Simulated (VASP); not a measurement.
# Li (Fm-3m) in VASP: further runs

Li is run at these levels: PBE; tasks: single point.

All numbers are computed with VASP 6.6.1; they aren't measurements. Logs are shortened: lines on timing, memory, paths and dates and some standing lists are left out, and cuts for length are marked.

## Step 1: The cell of the first run

It takes space group Fm-3m (No. 225, cubic). Conventional cell: a = 4.404 Å, b = 4.404 Å, c = 4.404 Å, α = 90.00°, β = 90.00°, γ = 90.00°. Li (site symmetry m-3m) has 12 Li at 3.11 Å within 4.1 Å.

This isn't the form of Li at room conditions, which is bcc.

## Step 2: Single point, PBE

INCAR

```
SYSTEM = Li
PREC     = Accurate       ! precision mode
ENCUT    = 520            ! plane-wave cutoff, eV
EDIFF    = 1E-6           ! SCF threshold, eV
ISMEAR   = 1              ! smearing method
SIGMA    = 0.2            ! smearing width, eV
LREAL    = .FALSE.        ! projectors in reciprocal space
LASPH    = .TRUE.         ! aspherical terms in the spheres
NELM     = 60             ! most SCF steps
ALGO     = Normal         ! electronic algorithm
ISIF     = 2              ! what is computed and relaxed
LWAVE    = .FALSE.        ! write WAVECAR
LCHARG   = .FALSE.        ! write CHGCAR
GGA      = PE             ! functional
NBANDS   = 8              ! bands
```

KPOINTS

```
regular mesh
0
G
  13 13 13
  0 0 0
```

POSCAR

```
Li
1.0
    0.0000000000      2.2020000000      2.2020000000
    2.2020000000      0.0000000000      2.2020000000
    2.2020000000      2.2020000000      0.0000000000
Li
1
Direct
    0.0000000000      0.0000000000      0.0000000000
```

Potentials or basis: VASP PAW PBE potentials, release 64 (Li_sv).

Run with:

```console
$ cat potpaw_PBE.64/Li_sv/POTCAR > POTCAR
$ mpirun -np 1 vasp_std > vasp.out
```

OUTCAR:

```text
SYSTEM = Li
   PREC = Accurate
   ENCUT = 520
   EDIFF = 1E-6
   ISMEAR = 1
   LREAL = .FALSE.
   LASPH = .TRUE.
   NELM = 60
   ISIF = 2
   GGA = PE

 ion  position               nearest neighbor table
   1  0.000  0.000  0.000-

  LATTYP: Found a face centered cubic cell.
 ALAT       =     4.4040000000

  Lattice vectors:

 A1 = (   0.0000000000,   2.2020000000,   2.2020000000)
 A2 = (   2.2020000000,   0.0000000000,   2.2020000000)
 A3 = (   2.2020000000,   2.2020000000,   0.0000000000)

Analysis of symmetry for initial positions (statically):
=====================================================================
 Subroutine PRICEL returns:
 Original cell was already a primitive cell.

 Routine SETGRP: Setting up the symmetry group for a
 face centered cubic supercell.

 Subroutine GETGRP returns: Found 48 space group operations
 (whereof 48 operations were pure point group operations)
 out of a pool of 48 trial point group operations.

The static configuration has the point symmetry O_h .

Analysis of symmetry for dynamics (positions and initial velocities):
=====================================================================
 Subroutine PRICEL returns:
 Original cell was already a primitive cell.

 Routine SETGRP: Setting up the symmetry group for a
 face centered cubic supercell.

 Subroutine GETGRP returns: Found 48 space group operations
 (whereof 48 operations were pure point group operations)
 out of a pool of 48 trial point group operations.

The dynamic configuration has the point symmetry O_h .

 Subroutine INISYM returns: Found 48 space group operations
 (whereof 48 operations are pure point group operations),
 and found     1 'primitive' translations

----------------------------------------------------------------------------------------

                                     Primitive cell

  volume of cell :      21.3541

  direct lattice vectors                    reciprocal lattice vectors
     0.000000000  2.202000000  2.202000000    -0.227066303  0.227066303  0.227066303
     2.202000000  0.000000000  2.202000000     0.227066303 -0.227066303  0.227066303
     2.202000000  2.202000000  0.000000000     0.227066303  0.227066303 -0.227066303

  length of vectors
     3.114098264  3.114098264  3.114098264     0.393290374  0.393290374  0.393290374

  position of ions in fractional coordinates (direct lattice)
     0.000000000  0.000000000  0.000000000

  ion indices of the primitive-cell ions
   primitive index   ion index
                 1           1

----------------------------------------------------------------------------------------
[... 70 lines left out ...]
   EDIFF  = 0.1E-05   stopping-criterion for ELM
   LREAL  =      F    real-space projection
   EDIFFG = 0.1E-04   stopping-criterion for IOM
   NSW    =      0    number of steps for IOM
   IBRION =     -1    ionic relax: 0-MD 1-quasi-New 2-CG
   NFREE  =      0    steps in history (QN), initial steepest desc. (CG)
   ISIF   =      2    stress and relaxation
   ISYM   =      2    0-nonsym 1-usesym 2-fastsym
   POTIM  = 0.5000    time-step for ionic-motion
   TEBEG  =    0.0;   TEEND  =   0.0 temperature during run
   PSTRESS=    0.0 pullay stress
   NELECT =       3.0000    total number of electrons
   NUPDOWN=      -1.0000    fix difference up-down
   EMIN   =  10.00;   EMAX   =-10.00  energy-range for DOS
   EFERMI =   0.00;   METHOD = LEGACY
   ISMEAR =     1;   SIGMA  =   0.20  broadening in eV -4-tet -1-fermi 0-gaus
   EFERMI_NEDOS =   21; number of points for ismear=-14 and -15
   IALGO  =     38    algorithm
   IMIX   =      4    mixing-type and parameters
     AMIX     =   0.40;   BMIX     =  1.00
     AMIX_MAG =   1.60;   BMIX_MAG =  1.00
  volume/ion in A,a.u.               =      21.35       144.10
  Fermi-wavevector in a.u.,A,eV,Ry     =   0.851049  1.608250  9.854489  0.724285
  Thomas-Fermi vector in A             =   1.967122
   LORBIT       =      0    0 simple, 1 ext, 2 COOP (PROOUT), +10 PAW based schemes
   GGA     = PE    functional components
   LHFCALC =     F    Hartree Fock is set to
   AEXX    =    0.0000 exact exchange contribution
   IVDW    =     0    specifies the selected vdW correction
   LEPSILON=     F    determine dielectric tensor
   LRPA    =     F    only Hartree local field effects (RPA)
 non-spin polarized calculation
 Methfessel and Paxton  Order N= 1 SIGMA  =   0.20
  energy-cutoff  :      520.00
  volume of cell :       21.35
 maximum number of plane-waves:       589
   NGX = 11   NGY = 11   NGZ = 11

 number of electron       3.0000005 magnetization

 Free energy of the ion-electron system (eV)
  ---------------------------------------------------
  ext. energy  EPLUGINS =         0.00000000
  ---------------------------------------------------
  free energy    TOTEN  =        -1.90091030 eV

  energy without entropy =       -1.89937194  energy(sigma->0) =       -1.90039752

 E-fermi :   0.5163     XC(G=0):  -6.9185

 val. band max:        0.4714105075   @ k =  -0.2308   0.3077   0.0769
 cond. band min:       0.5338518957   @ k =  -0.3846   0.1538   0.0000
 fundamental gap:      0.0624413882
 Fermi energy:         0.5162652522

 k-point     1 :       0.0000    0.0000    0.0000
  band No.  band energies     occupation
      1     -46.1336      2.00000
      2      -3.0089      2.00000
      3      14.3124      0.00000
      4      14.3125      0.00000
      5      14.3125      0.00000
      6      18.1191      0.00000
      7      18.1191      0.00000
      8      18.1192      0.00000
[... 243 lines left out ...]
 k-point    24 :       0.4615    0.1538    0.0000
  band No.  band energies     occupation
      1     -46.1188      2.00000
      2       0.2273      2.06004
      3       4.4724     -0.00000
      4      10.9693      0.00000
      5      11.0172      0.00000
      6      14.2803      0.00000
      7      19.4955      0.00000
      8      19.7256      0.00000

 [... further k-points ...]
[... 5 lines left out ...]
  --------------------------------------------------------------------------------------
  -------------------------------------------------------------------------------------
  Total       -0.0976368     -0.0976368     -0.0976368     -0.0000000      0.0000000     -0.0000000
  in kB       -7.3255830     -7.3255830     -7.3255830     -0.0000000      0.0000000     -0.0000000
  external PRESSURE =      -7.3255830 kB  Pullay stress =       0.0000000 kB

 VOLUME and BASIS-vectors are now :
 -----------------------------------------------------------------------------
  energy-cutoff  :      520.00
  volume of cell :       21.35
      direct lattice vectors                 reciprocal lattice vectors
     0.000000000  2.202000000  2.202000000    -0.227066303  0.227066303  0.227066303
     2.202000000  0.000000000  2.202000000     0.227066303 -0.227066303  0.227066303
     2.202000000  2.202000000  0.000000000     0.227066303  0.227066303 -0.227066303

 POSITION                                       TOTAL-FORCE (eV/Angst)
 -----------------------------------------------------------------------------------
      0.00000      0.00000      0.00000         0.000000      0.000000      0.000000
 -----------------------------------------------------------------------------------
    total drift:                               -0.000000      0.000000     -0.000000

  FREE ENERGIE OF THE ION-ELECTRON SYSTEM (eV)
  ---------------------------------------------------
  free  energy   TOTEN  =        -1.9009103026 eV

  energy  without entropy=       -1.8993719445  energy(sigma->0) =       -1.90039752
```

It took 5 s on 1 thread of Intel Xeon 6975P-C (Granite Rapids), shared host; peak memory 0.13 GiB.

What came out:

```yaml
Free_energy: -1.9009 eV
Band_gap_on_the_k_mesh: zero (an odd number of electrons rules out a gap without spin polarisation)
```

Caveat: the cutoff is under 1.25 times the usual one of these potentials, so pressure, stress and relaxed cells hold a basis-set (Pulay) error.

## Step 3: Single point, PBE

INCAR

```
SYSTEM = Li
PREC     = Accurate       ! precision mode
ENCUT    = 520            ! plane-wave cutoff, eV
EDIFF    = 1E-6           ! SCF threshold, eV
ISMEAR   = 0              ! smearing method
SIGMA    = 0.05           ! smearing width, eV
LREAL    = .False.        ! projectors in reciprocal space
LASPH    = .True.         ! aspherical terms in the spheres
NELM     = 80             ! most SCF steps
ALGO     = Normal         ! electronic algorithm
ISIF     = 2              ! what is computed and relaxed
LWAVE    = .False.        ! write WAVECAR
LCHARG   = .True.         ! write CHGCAR
GGA      = PE             ! functional
LELF     = .True.         ! ELF
LVHAR    = .True.       
NBANDS   = 8              ! bands
```

KPOINTS

```
regular mesh
0
Gamma
  13 13 13
  0 0 0
```

POSCAR is that of step 2.

Potentials or basis: VASP PAW PBE potentials, release 64 (Li_sv).

Run with:

```console
$ cat potpaw_PBE.64/Li_sv/POTCAR > POTCAR
$ mpirun -np 1 vasp_std > vasp.out
```

OUTCAR:

```text
SYSTEM = Li
   PREC = Accurate
   ENCUT = 520
   EDIFF = 1E-6
   ISMEAR = 0
   LREAL = .False.
   LASPH = .True.
   NELM = 80
   ISIF = 2
   GGA = PE

 ion  position               nearest neighbor table
   1  0.000  0.000  0.000-

  LATTYP: Found a face centered cubic cell.
 ALAT       =     4.4040000000

  Lattice vectors:

 A1 = (   0.0000000000,   2.2020000000,   2.2020000000)
 A2 = (   2.2020000000,   0.0000000000,   2.2020000000)
 A3 = (   2.2020000000,   2.2020000000,   0.0000000000)

Analysis of symmetry for initial positions (statically):
=====================================================================
 Subroutine PRICEL returns:
 Original cell was already a primitive cell.

 Routine SETGRP: Setting up the symmetry group for a
 face centered cubic supercell.

 Subroutine GETGRP returns: Found 48 space group operations
 (whereof 48 operations were pure point group operations)
 out of a pool of 48 trial point group operations.

The static configuration has the point symmetry O_h .

Analysis of symmetry for dynamics (positions and initial velocities):
=====================================================================
 Subroutine PRICEL returns:
 Original cell was already a primitive cell.

 Routine SETGRP: Setting up the symmetry group for a
 face centered cubic supercell.

 Subroutine GETGRP returns: Found 48 space group operations
 (whereof 48 operations were pure point group operations)
 out of a pool of 48 trial point group operations.

The dynamic configuration has the point symmetry O_h .

 Subroutine INISYM returns: Found 48 space group operations
 (whereof 48 operations are pure point group operations),
 and found     1 'primitive' translations

----------------------------------------------------------------------------------------

                                     Primitive cell

[... 108 lines left out ...]
     AMIX_MAG =   1.60;   BMIX_MAG =  1.00
  volume/ion in A,a.u.               =      21.35       144.10
  Fermi-wavevector in a.u.,A,eV,Ry     =   0.851049  1.608250  9.854489  0.724285
  Thomas-Fermi vector in A             =   1.967122
   LORBIT       =      0    0 simple, 1 ext, 2 COOP (PROOUT), +10 PAW based schemes
   GGA     = PE    functional components
   LHFCALC =     F    Hartree Fock is set to
   AEXX    =    0.0000 exact exchange contribution
   IVDW    =     0    specifies the selected vdW correction
   LEPSILON=     F    determine dielectric tensor
   LRPA    =     F    only Hartree local field effects (RPA)
 non-spin polarized calculation
 Gauss-broadening in eV      SIGMA  =   0.05
  energy-cutoff  :      520.00
  volume of cell :       21.35
 maximum number of plane-waves:       589
   NGX = 11   NGY = 11   NGZ = 11

 number of electron       3.0000005 magnetization

 Free energy of the ion-electron system (eV)
  ---------------------------------------------------
  ext. energy  EPLUGINS =         0.00000000
  ---------------------------------------------------
  free energy    TOTEN  =        -1.90075680 eV

  energy without entropy =       -1.89971137  energy(sigma->0) =       -1.90023409

 E-fermi :   0.5245     XC(G=0):  -6.9186

 val. band max:        0.4713239194   @ k =  -0.2308   0.3077   0.0769
 cond. band min:       0.5337771463   @ k =  -0.3846   0.1538   0.0000
 fundamental gap:      0.0624532269
 Fermi energy:         0.5244756115

 k-point     1 :       0.0000    0.0000    0.0000
  band No.  band energies     occupation
      1     -46.1329      2.00000
      2      -3.0090      2.00000
      3      14.3124      0.00000
      4      14.3124      0.00000
      5      14.3124      0.00000
      6      18.1189      0.00000
      7      18.1189      0.00000
      8      18.1189      0.00000
[... 243 lines left out ...]
 k-point    24 :       0.4615    0.1538    0.0000
  band No.  band energies     occupation
      1     -46.1180      2.00000
      2       0.2272      2.00000
      3       4.4722      0.00000
      4      10.9692      0.00000
      5      11.0171      0.00000
      6      14.2803      0.00000
      7      19.4954      0.00000
      8      19.7254      0.00000

 [... further k-points ...]

------------------------ aborting loop because EDIFF is reached ----------------------------------------

  FORCE on cell =-STRESS in cart. coord.  units (eV):
  Direction    XX          YY          ZZ          XY          YZ          ZX
  --------------------------------------------------------------------------------------
  -------------------------------------------------------------------------------------
  Total       -0.0952796     -0.0952796     -0.0952796      0.0000000     -0.0000000      0.0000000
  in kB       -7.1487225     -7.1487225     -7.1487225      0.0000000     -0.0000000      0.0000000
  external PRESSURE =      -7.1487225 kB  Pullay stress =       0.0000000 kB

 VOLUME and BASIS-vectors are now :
 -----------------------------------------------------------------------------
  energy-cutoff  :      520.00
  volume of cell :       21.35
      direct lattice vectors                 reciprocal lattice vectors
     0.000000000  2.202000000  2.202000000    -0.227066303  0.227066303  0.227066303
     2.202000000  0.000000000  2.202000000     0.227066303 -0.227066303  0.227066303
     2.202000000  2.202000000  0.000000000     0.227066303  0.227066303 -0.227066303

 POSITION                                       TOTAL-FORCE (eV/Angst)
 -----------------------------------------------------------------------------------
      0.00000      0.00000      0.00000        -0.000000      0.000000     -0.000000
 -----------------------------------------------------------------------------------
    total drift:                               -0.000000      0.000000     -0.000000

  FREE ENERGIE OF THE ION-ELECTRON SYSTEM (eV)
  ---------------------------------------------------
  free  energy   TOTEN  =        -1.9007568023 eV

  energy  without entropy=       -1.8997113715  energy(sigma->0) =       -1.90023409
```

stdout:

```text
POSCAR found type information on POSCAR Li
 POSCAR found :  1 types and       1 ions
 scaLAPACK will be used
 LDA part: xc-table for (Slater+PW92), standard interpolation
 POSCAR, INCAR and KPOINTS ok, starting setup
 FFT: planning ... GRIDC
 FFT: planning ... GRID_SOFT
 FFT: planning ... GRID
 WAVECAR not read
 entering main loop
```

Run time: 3.5 s. Hardware: 1 thread of Intel Xeon 6975P-C (Granite Rapids), shared host; peak memory 0.13 GiB.

Results:

| Item | Value |
| --- | --- |
| Free energy | -1.9008 eV |
| Band gap on the k mesh | zero (an odd number of electrons rules out a gap without spin polarisation) |

Caveat: the cutoff is under 1.25 times the usual one of these potentials, so pressure, stress and relaxed cells hold a basis-set (Pulay) error.

(Continued in part 2 of 2.)

The gap in the log of VASP goes by the Fermi energy; the results here count the filled bands.